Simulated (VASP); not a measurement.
# WS2 (Tungstenite) with PBE + D3(BJ): from relaxation to properties, part 8 of 9

How well does PBE + D3(BJ) reproduce what experiment finds for WS2 (Tungstenite)? The cell is relaxed first, and properties follow on it. The start is a cell from a database of measured crystal structures.

VASP 6.6.1, plane waves and PAW; the level of theory is named at each step.

Still holding for the runs below: Spin-orbit coupling is off here; with elements this heavy it splits and shifts levels by tenths of an eV or more.

So far, gap on the k-mesh (eV): step 2 (relaxing cell and atoms (PBE + D3(BJ)), PBE with D3(BJ)) 1.01; step 8 (dielectric tensor and Born charges (PBE + D3(BJ)), PBE with D3(BJ)) 0.906; step 9 (optical spectrum (PBE + D3(BJ)), PBE with D3(BJ)) 0.973; step 10 (core-level energies (PBE + D3(BJ)), PBE with D3(BJ)) 1.01; step 12 (starting orbitals for the hybrid, PBE) 0.973.

## (13) Band structure (HSE06)

This step: HSE06; plane waves and PAW (W, S) (VASP 6.6.1).

HSE06 mixes in a quarter of exact exchange at short range, at far higher cost; in semiconductors this cures much of the gap error, while metals seldom gain.

The input, INCAR:

```
SYSTEM = WS2
PREC = Accurate
ENCUT = 400
EDIFF = 1E-06
NELM = 100
ISMEAR = 0
SIGMA = 0.05
LREAL = .FALSE.
ALGO = Normal
LHFCALC = .TRUE.
AEXX = 0.25
GGA = PE
HFSCREEN = 0.2
LASPH = .TRUE.
NBANDS = 24
PRECFOCK = Fast
LORBIT = 11
LWAVE = .FALSE.
LCHARG = .FALSE.
KPAR = 4
```

The input, POSCAR:

```
WS2
1.0
    3.1486605179      0.0000000000      0.0000000000
   -1.5743302589      2.7268199963      0.0000000000
    0.0000000000      0.0000000000     12.1150909766
W S
2 4
Direct
    0.3333333333      0.6666666667      0.2500000000
    0.6666666667      0.3333333333      0.7500000000
    0.3333333333      0.6666666667      0.6200982082
    0.6666666667      0.3333333333      0.1200982082
    0.3333333333      0.6666666667      0.8799017918
    0.6666666667      0.3333333333      0.3799017918
```

The input, KPOINTS:

```
Automatic mesh
0
Gamma
5 5 2
0 0 0
```

The input, KPOINTS_OPT:

```
Line mode
6
Line-mode
Reciprocal
  0.00000000   0.00000000   0.00000000 GAMMA
  0.50000000   0.00000000   0.00000000 M

  0.50000000   0.00000000   0.00000000 M
  0.33333333   0.33333333   0.00000000 K

  0.33333333   0.33333333   0.00000000 K
  0.00000000   0.00000000   0.00000000 GAMMA

  0.00000000   0.00000000   0.00000000 GAMMA
  0.00000000   0.00000000   0.50000000 A

  0.00000000   0.00000000   0.50000000 A
  0.50000000   0.00000000   0.50000000 L

  0.50000000   0.00000000   0.50000000 L
  0.33333333   0.33333333   0.50000000 H

  0.33333333   0.33333333   0.50000000 H
  0.00000000   0.00000000   0.50000000 A

  0.50000000   0.00000000   0.50000000 L
  0.50000000   0.00000000   0.00000000 M

  0.33333333   0.33333333   0.00000000 K
  0.33333333   0.33333333   0.50000000 H
```

Potentials, in the order of the species: W and S (PBE family, release 64).

The WAVECAR or CHGCAR of an earlier step is read.

Started as:

```console
mpirun -np 4 vasp_std
```

What it wrote:

```text
[banner, memory and clock lines left out]
running    4 mpi-ranks, on    1 nodes
 distrk:  each k-point on    1 cores,    4 groups
 distr:  one band on    1 cores,    1 groups

 POSCAR found type information on POSCAR W S
 POSCAR found :  2 types and       6 ions
 LDA part: xc-table for (Slater+PW92), standard interpolation
 found WAVECAR, reading the header
 POSCAR, INCAR and KPOINTS ok, starting setup
 FFT: planning ... GRIDC
 FFT: planning ... GRID_SOFT
 FFT: planning ... GRID
 reading WAVECAR
 the WAVECAR file was read successfully
 initial charge from wavefunction
 entering main loop
       N       E                     dE             d eps       ncg     rms          rms(c)
DAV:   1    -0.565114561441E+02   -0.56511E+02   -0.18768E+00   488   0.146E+01    0.126E+01
DAV:   2    -0.565077082178E+02    0.37479E-02   -0.61741E-02   560   0.138E+00    0.737E+00
DAV:   3    -0.565061005759E+02    0.16076E-02   -0.14718E-02   592   0.651E-01    0.431E+00
DAV:   4    -0.565048644024E+02    0.12362E-02   -0.18308E-03   592   0.264E-01    0.259E+00
DAV:   5    -0.565046778310E+02    0.18657E-03   -0.13079E-03   600   0.177E-01    0.153E+00
DAV:   6    -0.565046416539E+02    0.36177E-04   -0.17540E-04   576   0.911E-02    0.862E-01
DAV:   7    -0.565046321466E+02    0.95073E-05   -0.53296E-05   640   0.415E-02    0.500E-01
DAV:   8    -0.565046305124E+02    0.16342E-05   -0.80426E-06   624   0.162E-02    0.301E-01
DAV:   9    -0.565046305827E+02   -0.70267E-07   -0.29674E-06   504   0.926E-03
   1 F= -.56504631E+02 E0= -.56504631E+02  d E =-.213025E-13
 Start KPOINTS_OPT (optional k-point list driver)
k-point batch [1-10\54]
       N       E                     dE             ncg
DAV:   1     0.214643170861E+04   -0.61688E+04      480
DAV:   2     0.114902370181E+03   -0.20315E+04      608
DAV:   3    -0.160162952029E+03   -0.27507E+03      608
DAV:   4    -0.174456855622E+03   -0.14294E+02      680
DAV:   5    -0.175057440417E+03   -0.60058E+00      672
DAV:   6    -0.175087456712E+03   -0.30016E-01      688
DAV:   7    -0.175089580291E+03   -0.21236E-02      640
DAV:   8    -0.175089758900E+03   -0.17861E-03      536
DAV:   9    -0.175089775302E+03   -0.16402E-04      424
DAV:  10    -0.175089776920E+03   -0.16187E-05      400
DAV:  11    -0.175089777097E+03   -0.17701E-06      416
[...]
k-point batch [51-54\54]
       N       E                     dE             ncg
DAV:   1     0.825550024127E+04   -0.46150E+04      192
DAV:   2     0.752047428051E+04   -0.73503E+03      232
DAV:   3     0.743648501254E+04   -0.83989E+02      256
DAV:   4     0.743384352678E+04   -0.26415E+01      256
DAV:   5     0.743378711239E+04   -0.56414E-01      256
DAV:   6     0.743378539433E+04   -0.17181E-02      224
DAV:   7     0.743378532189E+04   -0.72447E-04      224
DAV:   8     0.743378531798E+04   -0.39049E-05      216
DAV:   9     0.743378531779E+04   -0.19094E-06      160
```

The job ended after 13 min (4 MPI ranks of Intel Xeon 6975P-C (Granite Rapids), shared host; peak memory 1.2 GiB; 42 min of CPU time).

From OUTCAR (step 13):

```text
   k-points           NKPTS =     10   k-points in BZ     NKDIM =     50   number of bands    NBANDS=     24

   NELECT =      36.0000    total number of electrons

  exchange ACFDT corr.  =         0.00000000  see jH, gK, PRB 81, 115126

 E-fermi :   6.5401

 k-point     1 :       0.0000    0.0000    0.0000
  band No.  band energies     occupation
    ...
     14       3.8711      2.00000
     15       3.8711      2.00000
     16       4.6514      2.00000
     17       4.8677      2.00000
     18       6.2951      2.00000
     19       9.2745      0.00000
     20       9.2747      0.00000
     21       9.3057      0.00000
     22       9.3063      0.00000
     23       9.3244      0.00000
    ...

 POSITION                                       TOTAL-FORCE (eV/Angst)
 -----------------------------------------------------------------------------------
     -0.00000      1.81788      3.02877        -0.000000      0.000000      0.000000
      1.57433      0.90894      9.08632         0.000000      0.000000      0.000000
     -0.00000      1.81788      7.51255         0.000000     -0.000000      0.636650
      1.57433      0.90894      1.45500        -0.000000     -0.000000      0.636650
     -0.00000      1.81788     10.66009         0.000000      0.000000     -0.636650
      1.57433      0.90894      4.60254        -0.000000      0.000000     -0.636650
 -----------------------------------------------------------------------------------
    total drift:                                0.000002     -0.000007      0.000012

  FREE ENERGIE OF THE ION-ELECTRON SYSTEM (eV)
  ---------------------------------------------------
  free  energy   TOTEN  =       -56.5046305827 eV

  energy  without entropy=      -56.5046305827  energy(sigma->0) =      -56.50463058

[... 8 parts as in an earlier step ...]

[... 8 further parts left out ...]
```

The PAW data sets were made with PBE, which is usual practice but a small mismatch for other functionals.

Numbers from this step:

```yaml
scf_cycles: 9
free_energy_toten: -56.5046 eV
fermi_energy: 6.540 eV
least_gap_on_mesh_and_path: 1.507 eV
least_direct_gap_on_mesh_and_path: 2.325 eV
least_direct_gap_at_k: 0.3333, 0.3333, 0
```

The electronic bands at the labelled points (eV, zero at the valence-band top; v1 is the highest filled band, c1 the lowest empty one):

```csv
point,v4,v3,v2,v1,c1,c2,c3,c4
Γ,-2.42,-1.64,-1.43,0.00,2.98,2.99,3.01,3.02
0.60 of the way,-2.61,-2.49,-2.22,-1.93,2.04,2.42,2.69,3.03
M,-2.28,-2.04,-2.00,-1.79,2.96,3.02,3.24,3.61
0.40 of the way,-3.34,-3.03,-1.50,-1.19,2.65,2.81,3.42,3.61
K,-3.38,-3.38,-0.82,-0.55,1.77,1.77,2.59,4.07
0.60 of the way,-2.43,-1.87,-1.62,-1.54,1.65,2.52,2.53,2.77
Γ,-2.42,-1.64,-1.43,0.00,2.98,3.00,3.01,3.02
0.40 of the way,-2.43,-2.22,-0.95,-0.05,2.98,2.99,3.01,3.02
A,-2.46,-2.46,-0.35,-0.35,2.99,2.99,3.01,3.04
0.40 of the way,-2.55,-2.55,-1.34,-1.34,2.39,2.39,2.63,2.63
L,-2.14,-2.14,-1.89,-1.89,2.98,2.98,3.46,3.46
0.60 of the way,-3.42,-3.42,-1.09,-1.09,2.38,2.38,3.47,3.47
H,-3.64,-3.64,-0.70,-0.70,1.77,1.77,3.25,3.25
0.40 of the way,-2.65,-2.65,-1.70,-1.70,1.98,1.98,3.13,3.13
A,-2.46,-2.46,-0.35,-0.35,2.99,2.99,2.99,3.02
jump to L,-2.14,-2.14,-1.89,-1.89,2.98,2.98,3.46,3.46
0.40 of the way,-2.22,-2.06,-1.97,-1.83,2.96,3.00,3.34,3.56
M,-2.28,-2.04,-2.00,-1.79,2.96,3.02,3.24,3.61
jump to K,-3.38,-3.38,-0.82,-0.55,1.77,1.77,2.59,4.07
0.40 of the way,-3.45,-3.45,-0.80,-0.58,1.77,1.77,2.71,3.93
H,-3.64,-3.64,-0.70,-0.70,1.77,1.77,3.25,3.25
```

Of the projections kept (W, S), the largest for each band there; the rest of the weight can lie on other orbitals:

```csv
point,v4,v3,v2,v1,c1,c2,c3,c4
Γ,W 0.60,S 0.89,W 0.87,W 0.73,S 0.55,S 0.52,W 0.57,W 0.56
M,S 0.80,W 0.73,S 0.78,W 0.78,W 0.98,W 0.97,W 0.90,W 0.91
K,S 0.65,S 0.65,W 0.85,W 0.81,W 0.95,W 0.95,W 0.83,W 0.81
Γ,W 0.60,S 0.89,W 0.87,W 0.73,S 0.55,S 0.52,W 0.58,W 0.56
A,W 0.59,W 0.59,W 0.68,W 0.68,W 0.55,W 0.55,W 0.53,W 0.53
L,S 0.78,S 0.78,W 0.75,W 0.75,W 0.98,W 0.98,W 0.90,W 0.90
```

Force by atom:

| atom | x (eV/Å) | y (eV/Å) | z (eV/Å) | size |
| --- | --- | --- | --- | --- |
| W1 | 0.000 | 0.000 | 0.000 | 0.000 |
| W2 | 0.000 | 0.000 | 0.000 | 0.000 |
| S3 | 0.000 | 0.000 | 0.637 | 0.637 |
| S4 | 0.000 | 0.000 | 0.637 | 0.637 |
| S5 | 0.000 | 0.000 | -0.637 | 0.637 |
| S6 | 0.000 | 0.000 | -0.637 | 0.637 |

The gap moves by +0.61 eV against PBE with D3(BJ), which ran on another mesh.

## (14) Bands along the symmetry lines (TB-mBJ)

This step: TB-mBJ; plane waves and PAW (W, S) (VASP 6.6.1).

The mesh alone shows little of the dispersion and can miss band extrema, so KPOINTS_OPT adds a path through the symmetry points after the self-consistent cycle. TB-mBJ is a local potential fitted to gaps: it costs far less than a hybrid but gives no energy.

The input, INCAR:

```
SYSTEM = WS2
PREC = Accurate
ENCUT = 400
EDIFF = 1E-06
NELM = 150
ISMEAR = 0
SIGMA = 0.05
LREAL = .FALSE.
ALGO = Normal
METAGGA = MBJ
LASPH = .TRUE.
NBANDS = 34
LORBIT = 11
LWAVE = .FALSE.
LCHARG = .FALSE.
KPAR = 4
```

POSCAR is that of step 13.

The input, KPOINTS:

```
Automatic mesh
0
Gamma
7 7 2
0 0 0
```

KPOINTS_OPT: that of step 13 with these lines changed.

```diff
@@ -1,3 +1,3 @@
 Line mode
-6
+16
 Line-mode
```

Started as:

```console
mpirun -np 4 vasp_std
```

What it wrote:

```text
[banner, memory and clock lines left out]
running    4 mpi-ranks, on    1 nodes
 distrk:  each k-point on    1 cores,    4 groups
 distr:  one band on    1 cores,    1 groups

 POSCAR found type information on POSCAR W S
 POSCAR found :  2 types and       6 ions
|                                                                             |
|               ----> ADVICE to this user running VASP <----                  |
|                                                                             |
|     You enforced a specific xc type in the INCAR file but a different       |
|     [... a line on the potential file left out ...]
|     I HOPE YOU KNOW WHAT YOU ARE DOING!                                     |
|                                                                             |

 LDA part: xc-table for (None), standard interpolation
 POSCAR, INCAR and KPOINTS ok, starting setup
 FFT: planning ... GRIDC
 FFT: planning ... GRID_SOFT
 FFT: planning ... GRID
 WAVECAR not read
 entering main loop
       N       E                     dE             d eps       ncg     rms          rms(c)
DAV:   1     0.195177010393E+04    0.19518E+04   -0.13447E+04  1088   0.765E+02
DAV:   2     0.177682248674E+04   -0.17495E+03   -0.16456E+03  1358   0.196E+02
DAV:   3     0.176655938417E+04   -0.10263E+02   -0.10128E+02  1376   0.463E+01
DAV:   4     0.176644463167E+04   -0.11475E+00   -0.11459E+00  1400   0.534E+00
DAV:   5     0.176644323544E+04   -0.13962E-02   -0.13959E-02  1406   0.578E-01    0.657E+01
DAV:   6     0.177261964691E+04    0.61764E+01   -0.27894E+01  1348   0.258E+01    0.270E+01
DAV:   7     0.177462088586E+04    0.20012E+01   -0.52791E+00  1400   0.123E+01    0.220E+01
DAV:   8     0.177783182238E+04    0.32109E+01   -0.42576E+00  1398   0.157E+01    0.129E+01
DAV:   9     0.177935323451E+04    0.15214E+01   -0.50390E+00  1330   0.148E+01    0.651E+00
DAV:  10     0.177975581986E+04    0.40259E+00   -0.21879E+00  1256   0.105E+01    0.859E+00
DAV:  11     0.178033477173E+04    0.57895E+00   -0.17747E+00  1268   0.974E+00    0.417E+00
DAV:  12     0.177939157684E+04   -0.94319E+00   -0.89511E-01  1218   0.587E+00    0.393E+00
DAV:  13     0.177948064446E+04    0.89068E-01   -0.26738E-01  1202   0.318E+00    0.392E+00
DAV:  14     0.177946567633E+04   -0.14968E-01   -0.56790E-02  1174   0.120E+00    0.324E+00
DAV:  15     0.177958030360E+04    0.11463E+00   -0.85930E-03  1200   0.445E-01    0.231E+00
DAV:  16     0.177958738706E+04    0.70835E-02   -0.73864E-04  1464   0.173E-01    0.228E+00
DAV:  17     0.177961232825E+04    0.24941E-01   -0.19045E-01  1380   0.267E+00    0.263E+00
DAV:  18     0.177980458738E+04    0.19226E+00   -0.12064E-01  1154   0.150E+00    0.232E+00
DAV:  19     0.177981777138E+04    0.13184E-01   -0.11170E-02  1144   0.603E-01    0.273E+00
DAV:  20     0.177981735807E+04   -0.41332E-03   -0.25421E-03  1332   0.231E-01    0.262E+00
DAV:  21     0.177990911350E+04    0.91755E-01   -0.85062E-03  1308   0.519E-01    0.279E+00
DAV:  22     0.177979395891E+04   -0.11515E+00   -0.65393E-03  1200   0.338E-01    0.192E+00
DAV:  23     0.177977786542E+04   -0.16093E-01   -0.14761E-03  1150   0.172E-01    0.187E+00
DAV:  24     0.177978956487E+04    0.11699E-01   -0.85477E-03  1394   0.593E-01    0.126E+00
DAV:  25     0.177976843258E+04   -0.21132E-01   -0.43449E-03  1140   0.327E-01    0.140E+00
DAV:  26     0.177977962932E+04    0.11197E-01   -0.31180E-03  1276   0.392E-01    0.102E+00
DAV:  27     0.177978031838E+04    0.68906E-03   -0.56695E-03  1260   0.329E-01    0.617E-01
DAV:  28     0.177977234964E+04   -0.79687E-02   -0.12798E-03  1222   0.162E-01    0.691E-01
DAV:  29     0.177976926882E+04   -0.30808E-02   -0.28813E-03  1384   0.345E-01    0.328E-01
DAV:  30     0.177976053536E+04   -0.87335E-02   -0.25118E-03  1208   0.201E-01    0.234E-01
[...]
DAV:  43     0.177974114738E+04    0.10310E-03   -0.21484E-07   554   0.257E-03    0.130E-02
DAV:  44     0.177974109539E+04   -0.51989E-04   -0.43781E-07   588   0.378E-03    0.916E-03
DAV:  45     0.177974119228E+04    0.96890E-04   -0.35050E-07   572   0.280E-03    0.732E-03
DAV:  46     0.177974108761E+04   -0.10466E-03   -0.57907E-08   556   0.138E-03    0.451E-03
DAV:  47     0.177974112640E+04    0.38789E-04   -0.14927E-07   556   0.225E-03    0.292E-03
DAV:  48     0.177974116133E+04    0.34930E-04   -0.15293E-07   550   0.164E-03    0.187E-03
DAV:  49     0.177974113700E+04   -0.24329E-04   -0.23298E-08   550   0.864E-04    0.539E-04
DAV:  50     0.177974112592E+04   -0.11082E-04   -0.13607E-08   550   0.685E-04    0.413E-04
DAV:  51     0.177974114312E+04    0.17202E-04   -0.80273E-09   550   0.480E-04    0.257E-04
DAV:  52     0.177974112838E+04   -0.14744E-04   -0.20476E-09   550   0.230E-04    0.265E-04
DAV:  53     0.177974112377E+04   -0.46128E-05   -0.91290E-10   550   0.203E-04    0.668E-05
DAV:  54     0.177974112303E+04   -0.73939E-06   -0.68742E-10   550   0.135E-04
   1 F= 0.17797411E+04 E0= 0.17797411E+04  d E =-.131966E-11
 Start KPOINTS_OPT (optional k-point list driver)
k-point batch [1-16\144]
       N       E                     dE             ncg
DAV:   1     0.347751374831E+04   -0.56811E+04     1088
DAV:   2     0.521441087986E+03   -0.29561E+04     1362
DAV:   3     0.350804327180E+03   -0.17064E+03     1384
DAV:   4     0.348978482903E+03   -0.18258E+01     1360
DAV:   5     0.348954727532E+03   -0.23755E-01     1400
DAV:   6     0.348954242467E+03   -0.48506E-03     1416
DAV:   7     0.348954231354E+03   -0.11113E-04     1408
DAV:   8     0.348954231089E+03   -0.26464E-06     1016
[...]
k-point batch [129-144\144]
       N       E                     dE             ncg
DAV:   1     0.298697163984E+04   -0.18454E+05     1088
DAV:   2     0.332498708124E+03   -0.26545E+04     1310
DAV:   3     0.183863194957E+03   -0.14864E+03     1420
DAV:   4     0.182388983439E+03   -0.14742E+01     1368
DAV:   5     0.182373011151E+03   -0.15972E-01     1432
DAV:   6     0.182372766263E+03   -0.24489E-03     1368
DAV:   7     0.182372762059E+03   -0.42044E-05     1424
DAV:   8     0.182372761970E+03   -0.88419E-07      896
```

Run time: 74 s. Hardware: 4 MPI ranks; peak memory 0.94 GiB; 3.9 min of CPU time.

(Part 8 of 9 ends here.)

[Lines on the potential files, build, host, timing and source positions are cut from VASP's logs without a mark.]

[Logs are printed without paths, hosts, clocks, repeated set-up lines and the standing remarks that a program may print on its own settings, such as how far it seeks lower states.]

[Hosts, paths, dates, database ids (printed as entryN), source tags and the programs' standing remarks are cut or masked in the printed files.]

[A measured line is paired with the nearest computed mode of its activity, which favours agreement.]

[In band tables of VASP the shares of atoms and orbitals are scaled to a sum of 1 inside the atoms' spheres.]
